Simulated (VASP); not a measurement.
# MoOs (P-6m2) in VASP: single point with PBEsol

Aim: the single point of MoOs with PBEsol.

Everything below comes from runs of VASP 6.6.1. Logs are shortened: lines on timing, memory, paths and dates and some standing lists are left out, and cuts for length are marked.

## Step 1: The cell of the first run

The structure is hexagonal, space group P-6m2 (No. 187). Conventional cell: a = 2.782 Å, b = 2.782 Å, c = 4.507 Å, α = 90.00°, β = 90.00°, γ = 120.00°. Mo (site symmetry -6m2) has 6 Os at 2.77 Å and 6 Mo at 2.78 Å within 3.6 Å. Os (site symmetry -6m2) has 6 Mo at 2.77 Å and 6 Os at 2.78 Å within 3.6 Å.

## Step 2: Single point, PBEsol

File INCAR:

```
ALGO = Normal
EDIFF = 1E-6
ENCUT = 520
GGA = PS
ISIF = 2
ISMEAR = -1
LASPH = True
LCHARG = False
LREAL = False
LWAVE = False
NBANDS = 18
NELM = 80
PREC = Accurate
SIGMA = 0.1
```

File KPOINTS:

```
k-points
0
Gamma
  12 12 7
```

File POSCAR:

```
MoOs
1.0
    2.7817560000      0.0000000000      0.0000000000
   -1.3908780000      2.4090710000      0.0000000000
    0.0000000000      0.0000000000      4.5070550000
Mo Os
1 1
Direct
    0.6666670000      0.3333330000      0.5000000000
    0.3333330000      0.6666670000      0.0000000000
```

Potentials or basis: VASP PAW PBE potentials, release 64 (Mo_sv, Os).

Command:

```
cat potpaw_PBE.64/Mo_sv/POTCAR potpaw_PBE.64/Os/POTCAR > POTCAR
mpirun -np 1 vasp_std > vasp.out
```

OUTCAR:

```text
EDIFF = 1E-6
   ENCUT = 520
   GGA = PS
   ISIF = 2
   ISMEAR = -1
   LASPH = True
   LREAL = False
   NELM = 80
   PREC = Accurate

 ion  position               nearest neighbor table
   1  0.667  0.333  0.500-   2 2.77   2 2.77   2 2.77   2 2.77   2 2.77   2 2.77
   2  0.333  0.667  0.000-   1 2.77   1 2.77   1 2.77   1 2.77   1 2.77   1 2.77

  LATTYP: Found a hexagonal cell.
 ALAT       =     2.7817560000
 C/A-ratio  =     1.6202193866

  Lattice vectors:

 A1 = (   2.7817560000,   0.0000000000,   0.0000000000)
 A2 = (  -1.3908780000,   2.4090710000,   0.0000000000)
 A3 = (   0.0000000000,   0.0000000000,   4.5070550000)

Analysis of symmetry for initial positions (statically):
=====================================================================
 Subroutine PRICEL returns:
 Original cell was already a primitive cell.

 Routine SETGRP: Setting up the symmetry group for a
 hexagonal supercell.

 Subroutine GETGRP returns: Found 12 space group operations
 (whereof 12 operations were pure point group operations)
 out of a pool of 24 trial point group operations.

The static configuration has the point symmetry D_3h.

Analysis of symmetry for dynamics (positions and initial velocities):
=====================================================================
 Subroutine PRICEL returns:
 Original cell was already a primitive cell.

 Routine SETGRP: Setting up the symmetry group for a
 hexagonal supercell.

 Subroutine GETGRP returns: Found 12 space group operations
 (whereof 12 operations were pure point group operations)
 out of a pool of 24 trial point group operations.

The dynamic configuration has the point symmetry D_3h.

 Subroutine INISYM returns: Found 12 space group operations
 (whereof 12 operations are pure point group operations),
 and found     1 'primitive' translations

----------------------------------------------------------------------------------------

                                     Primitive cell

  volume of cell :      30.2038

  direct lattice vectors                    reciprocal lattice vectors
     2.781756000  0.000000000  0.000000000     0.359485160  0.207548885  0.000000000
    -1.390878000  2.409071000  0.000000000     0.000000000  0.415097770  0.000000000
     0.000000000  0.000000000  4.507055000     0.000000000  0.000000000  0.221874373

  length of vectors
     2.781756000  2.781755686  4.507055000     0.415097723  0.415097770  0.221874373

  position of ions in fractional coordinates (direct lattice)
     0.666667000  0.333333000  0.500000000
     0.333333000  0.666667000  0.000000000

  ion indices of the primitive-cell ions
   primitive index   ion index
                 1           1
                 2           2

----------------------------------------------------------------------------------------

 KPOINTS: k-points

Automatic generation of k-mesh.
 Grid dimensions read from file:
 generate k-points for:   12   12    7

 Generating k-lattice:

  Cartesian coordinates                     Fractional coordinates (reciprocal lattice)
     0.029957097  0.017295740  0.000000000     0.083333333  0.000000000  0.000000000
     0.000000000  0.034591481  0.000000000     0.000000000  0.083333333  0.000000000
     0.000000000  0.000000000  0.031696339     0.000000000  0.000000000  0.142857143

  Length of vectors
     0.034591477  0.034591481  0.031696339

  Shift w.r.t. Gamma in fractional coordinates (k-lattice)
     0.000000000  0.000000000  0.000000000

 Subroutine IBZKPT returns following result:
 ===========================================

 Found     76 irreducible k-points:

 Following reciprocal coordinates:
            Coordinates               Weight
  0.000000  0.000000  0.000000      1.000000
  0.083333  0.000000  0.000000      6.000000
  0.166667 -0.000000  0.000000      6.000000
  0.250000 -0.000000  0.000000      6.000000
  0.333333 -0.000000  0.000000      6.000000
  0.416667  0.000000  0.000000      6.000000
[... 16 lines left out ...]
  0.250000 -0.000000  0.142857     12.000000
  0.333333 -0.000000  0.142857     12.000000
 [... further k-points ...]
   k-points           NKPTS =     76   k-points in BZ     NKDIM =     76   number of bands    NBANDS=     18
   number of dos      NEDOS =    301   number of ions     NIONS =      2
   total plane-waves  NPLWV =  20736
   dimension x,y,z NGX =    24 NGY =   24 NGZ =   36
   dimension x,y,z NGXF=    48 NGYF=   48 NGZF=   72
   ions per type =               1   1
   NGX,Y,Z   is equivalent  to a cutoff of  14.34, 14.34, 13.28 a.u.
   NGXF,Y,Z  is equivalent  to a cutoff of  28.69, 28.69, 26.56 a.u.
 SYSTEM =  unknown system
   PREC   = accura    normal or accurate (medium, high low for compatibility)
   ISTART =      0    job   : 0-new  1-cont  2-samecut
   ICHARG =      2    charge: 1-file 2-atom 10-const
   ISPIN  =      1    spin polarized calculation?
   LNONCOLLINEAR =      F non collinear calculations
   LSORBIT =      F    spin-orbit coupling
   LASPH  =      T    aspherical Exc in radial PAW
   ENCUT  =  520.0 eV  38.22 Ry    6.18 a.u.   5.17  5.17  8.38*2*pi/ulx,y,z
   NELM   =     80;   NELMIN=  2; NELMDL= -5     # of ELM steps
   EDIFF  = 0.1E-05   stopping-criterion for ELM
   LREAL  =      F    real-space projection
   EDIFFG = 0.1E-04   stopping-criterion for IOM
   NSW    =      0    number of steps for IOM
   IBRION =     -1    ionic relax: 0-MD 1-quasi-New 2-CG
   NFREE  =      0    steps in history (QN), initial steepest desc. (CG)
   ISIF   =      2    stress and relaxation
   ISYM   =      2    0-nonsym 1-usesym 2-fastsym
   POTIM  = 0.5000    time-step for ionic-motion
   TEBEG  =    0.0;   TEEND  =   0.0 temperature during run
   PSTRESS=    0.0 pullay stress
   NELECT =      22.0000    total number of electrons
   NUPDOWN=      -1.0000    fix difference up-down
   EMIN   =  10.00;   EMAX   =-10.00  energy-range for DOS
   EFERMI =   0.00;   METHOD = LEGACY
   ISMEAR =    -1;   SIGMA  =   0.10  broadening in eV -4-tet -1-fermi 0-gaus
   EFERMI_NEDOS =   21; number of points for ismear=-14 and -15
   IALGO  =     38    algorithm
   IMIX   =      4    mixing-type and parameters
     AMIX     =   0.40;   BMIX     =  1.00
     AMIX_MAG =   1.60;   BMIX_MAG =  1.00
  volume/ion in A,a.u.               =      15.10       101.91
  Fermi-wavevector in a.u.,A,eV,Ry     =   1.472974  2.783518 29.519933  2.169654
  Thomas-Fermi vector in A             =   2.587924
   LORBIT       =      0    0 simple, 1 ext, 2 COOP (PROOUT), +10 PAW based schemes
   GGA     = PS    functional components
   LHFCALC =     F    Hartree Fock is set to
   AEXX    =    0.0000 exact exchange contribution
   IVDW    =     0    specifies the selected vdW correction
   LEPSILON=     F    determine dielectric tensor
   LRPA    =     F    only Hartree local field effects (RPA)
 non-spin polarized calculation
  energy-cutoff  :      520.00
  volume of cell :       30.20
 maximum number of plane-waves:       834
 NGX is ok and might be reduce to    24
   NGX = 11   NGY = 11   NGZ = 17

 number of electron      22.0000001 magnetization

 Free energy of the ion-electron system (eV)
  ---------------------------------------------------
  ext. energy  EPLUGINS =         0.00000000
  ---------------------------------------------------
  free energy    TOTEN  =       -23.87288743 eV

  energy without entropy =      -23.81865642  energy(sigma->0) =      -23.84577193

 E-fermi :  10.1824     XC(G=0): -13.7117

 val. band max:       10.1461003696   @ k =   0.3333   0.2500   0.2857
 cond. band min:      10.1916384994   @ k =   0.3333   0.2500   0.4286
 fundamental gap:      0.0455381297
 Fermi energy:        10.1823904623

 k-point     1 :       0.0000    0.0000    0.0000
  band No.  band energies     occupation
      1     -50.4677      2.00000
      2     -24.6458      2.00000
      3     -23.9148      2.00000
      4     -23.9148      2.00000
      5       1.3906      2.00000
      6       4.5254      2.00000
[... 10 lines left out ...]
     17      20.2739      0.00000
     18      24.0463      0.00000

 k-point     2 :       0.0833    0.0000    0.0000
  band No.  band energies     occupation
      1     -50.4556      2.00000
      2     -24.6350      2.00000
      3     -23.9978      2.00000
      4     -23.9335      2.00000
      5       1.6597      2.00000
      6       4.7464      2.00000
[... 10 lines left out ...]
     17      20.2498      0.00000
     18      24.5976      0.00000

 k-point     3 :       0.1667   -0.0000    0.0000
  band No.  band energies     occupation
      1     -50.4222      2.00000
      2     -24.6056      2.00000
      3     -24.2207      2.00000
      4     -23.9840      2.00000
      5       2.4089      2.00000
      6       5.2722      2.00000
[... 10 lines left out ...]
     17      20.1012      0.00000
     18      25.7850      0.00000

 k-point     4 :       0.2500   -0.0000    0.0000
  band No.  band energies     occupation
      1     -50.3764      2.00000
      2     -24.5650      2.00000
      3     -24.5170      2.00000
      4     -24.0523      2.00000
      5       3.4239      2.00000
      6       5.5635      2.00000
[... 375 lines left out ...]
      4     -23.9842      2.00000
      5       2.5807      2.00000
      6       5.3561      2.00000
[... 10 lines left out ...]
     17      21.1091      0.00000
     18      25.4793      0.00000

 k-point    23 :       0.2500   -0.0000    0.1429
  band No.  band energies     occupation
      1     -50.3761      2.00000
      2     -24.5685      2.00000
      3     -24.5156      2.00000
      4     -24.0527      2.00000
      5       3.5347      2.00000
      6       5.6529      2.00000
[... 10 lines left out ...]
     17      21.0351      0.00000
     18      24.7831      0.00000

 k-point    24 :       0.3333   -0.0000    0.1429
  band No.  band energies     occupation
      1     -50.3299      2.00000
      2     -24.8034      2.00000
      3     -24.5249      2.00000
      4     -24.1202      2.00000
      5       4.1847      2.00000
      6       5.4157      2.00000
[... 10 lines left out ...]
     17      20.8434      0.00000
     18      22.7749      0.00000

 [... further k-points ...]

------------------------ aborting loop because EDIFF is reached ----------------------------------------

  FORCE on cell =-STRESS in cart. coord.  units (eV):
  Direction    XX          YY          ZZ          XY          YZ          ZX
  --------------------------------------------------------------------------------------
  -------------------------------------------------------------------------------------
  Total       -1.9262184     -1.9262178     -2.3541832      0.0000000      0.0000000      0.0000000
  in kB     -102.1773443   -102.1773135   -124.8789808      0.0000000      0.0000000      0.0000000
  external PRESSURE =    -109.7445462 kB  Pullay stress =       0.0000000 kB

 VOLUME and BASIS-vectors are now :
 -----------------------------------------------------------------------------
  energy-cutoff  :      520.00
  volume of cell :       30.20
      direct lattice vectors                 reciprocal lattice vectors
     2.781756000  0.000000000  0.000000000     0.359485160  0.207548885  0.000000000
    -1.390878000  2.409071000  0.000000000     0.000000000  0.415097770  0.000000000
     0.000000000  0.000000000  4.507055000     0.000000000  0.000000000  0.221874373

 POSITION                                       TOTAL-FORCE (eV/Angst)
 -----------------------------------------------------------------------------------
      1.39088      0.80302      2.25353         0.000000     -0.000000      0.000000
     -0.00000      1.60605      0.00000        -0.000000      0.000000      0.000000
 -----------------------------------------------------------------------------------
    total drift:                               -0.002283      0.001319      0.000000

  FREE ENERGIE OF THE ION-ELECTRON SYSTEM (eV)
  ---------------------------------------------------
  free  energy   TOTEN  =       -23.8728874285 eV

  energy  without entropy=      -23.8186564218  energy(sigma->0) =      -23.84577193
```

Wall time 42 s (1 thread of Intel Xeon Platinum 8259CL at 2.50GHz (Skylake/Cascade Lake), shared host); peak memory 0.18 GiB.

What came out:

```
Free energy            : -23.8729 eV
Pressure               : -11.0 GPa
Band gap on the k mesh : zero (bands 11 and 12 overlap by 2.84 eV)
```

Stress tensor (GPa, compression positive):
```
-10.22   0.00   0.00
  0.00 -10.22   0.00
  0.00   0.00 -12.49
```

Levels at points of the mesh, in eV from the Fermi level:
```tsv
k point	band 7	band 8	band 9	band 10	band 11	band 12	band 13	band 14	band 15	band 16
(0.00, 0.00, 0.00)	-2.01	-2.01	-1.52	-0.34	-0.34	-0.14	-0.14	1.00	3.04	3.04
(0.50, 0.00, 0.00)	-4.81	-1.91	-1.35	-1.23	-0.58	2.63	3.75	4.45	5.29	6.75
```

Caveat: the cell stands under tension; the PAW data sets were made with another functional, which shifts forces and pressure a little; spin-orbit coupling is left out, which moves the levels of the heavy elements.
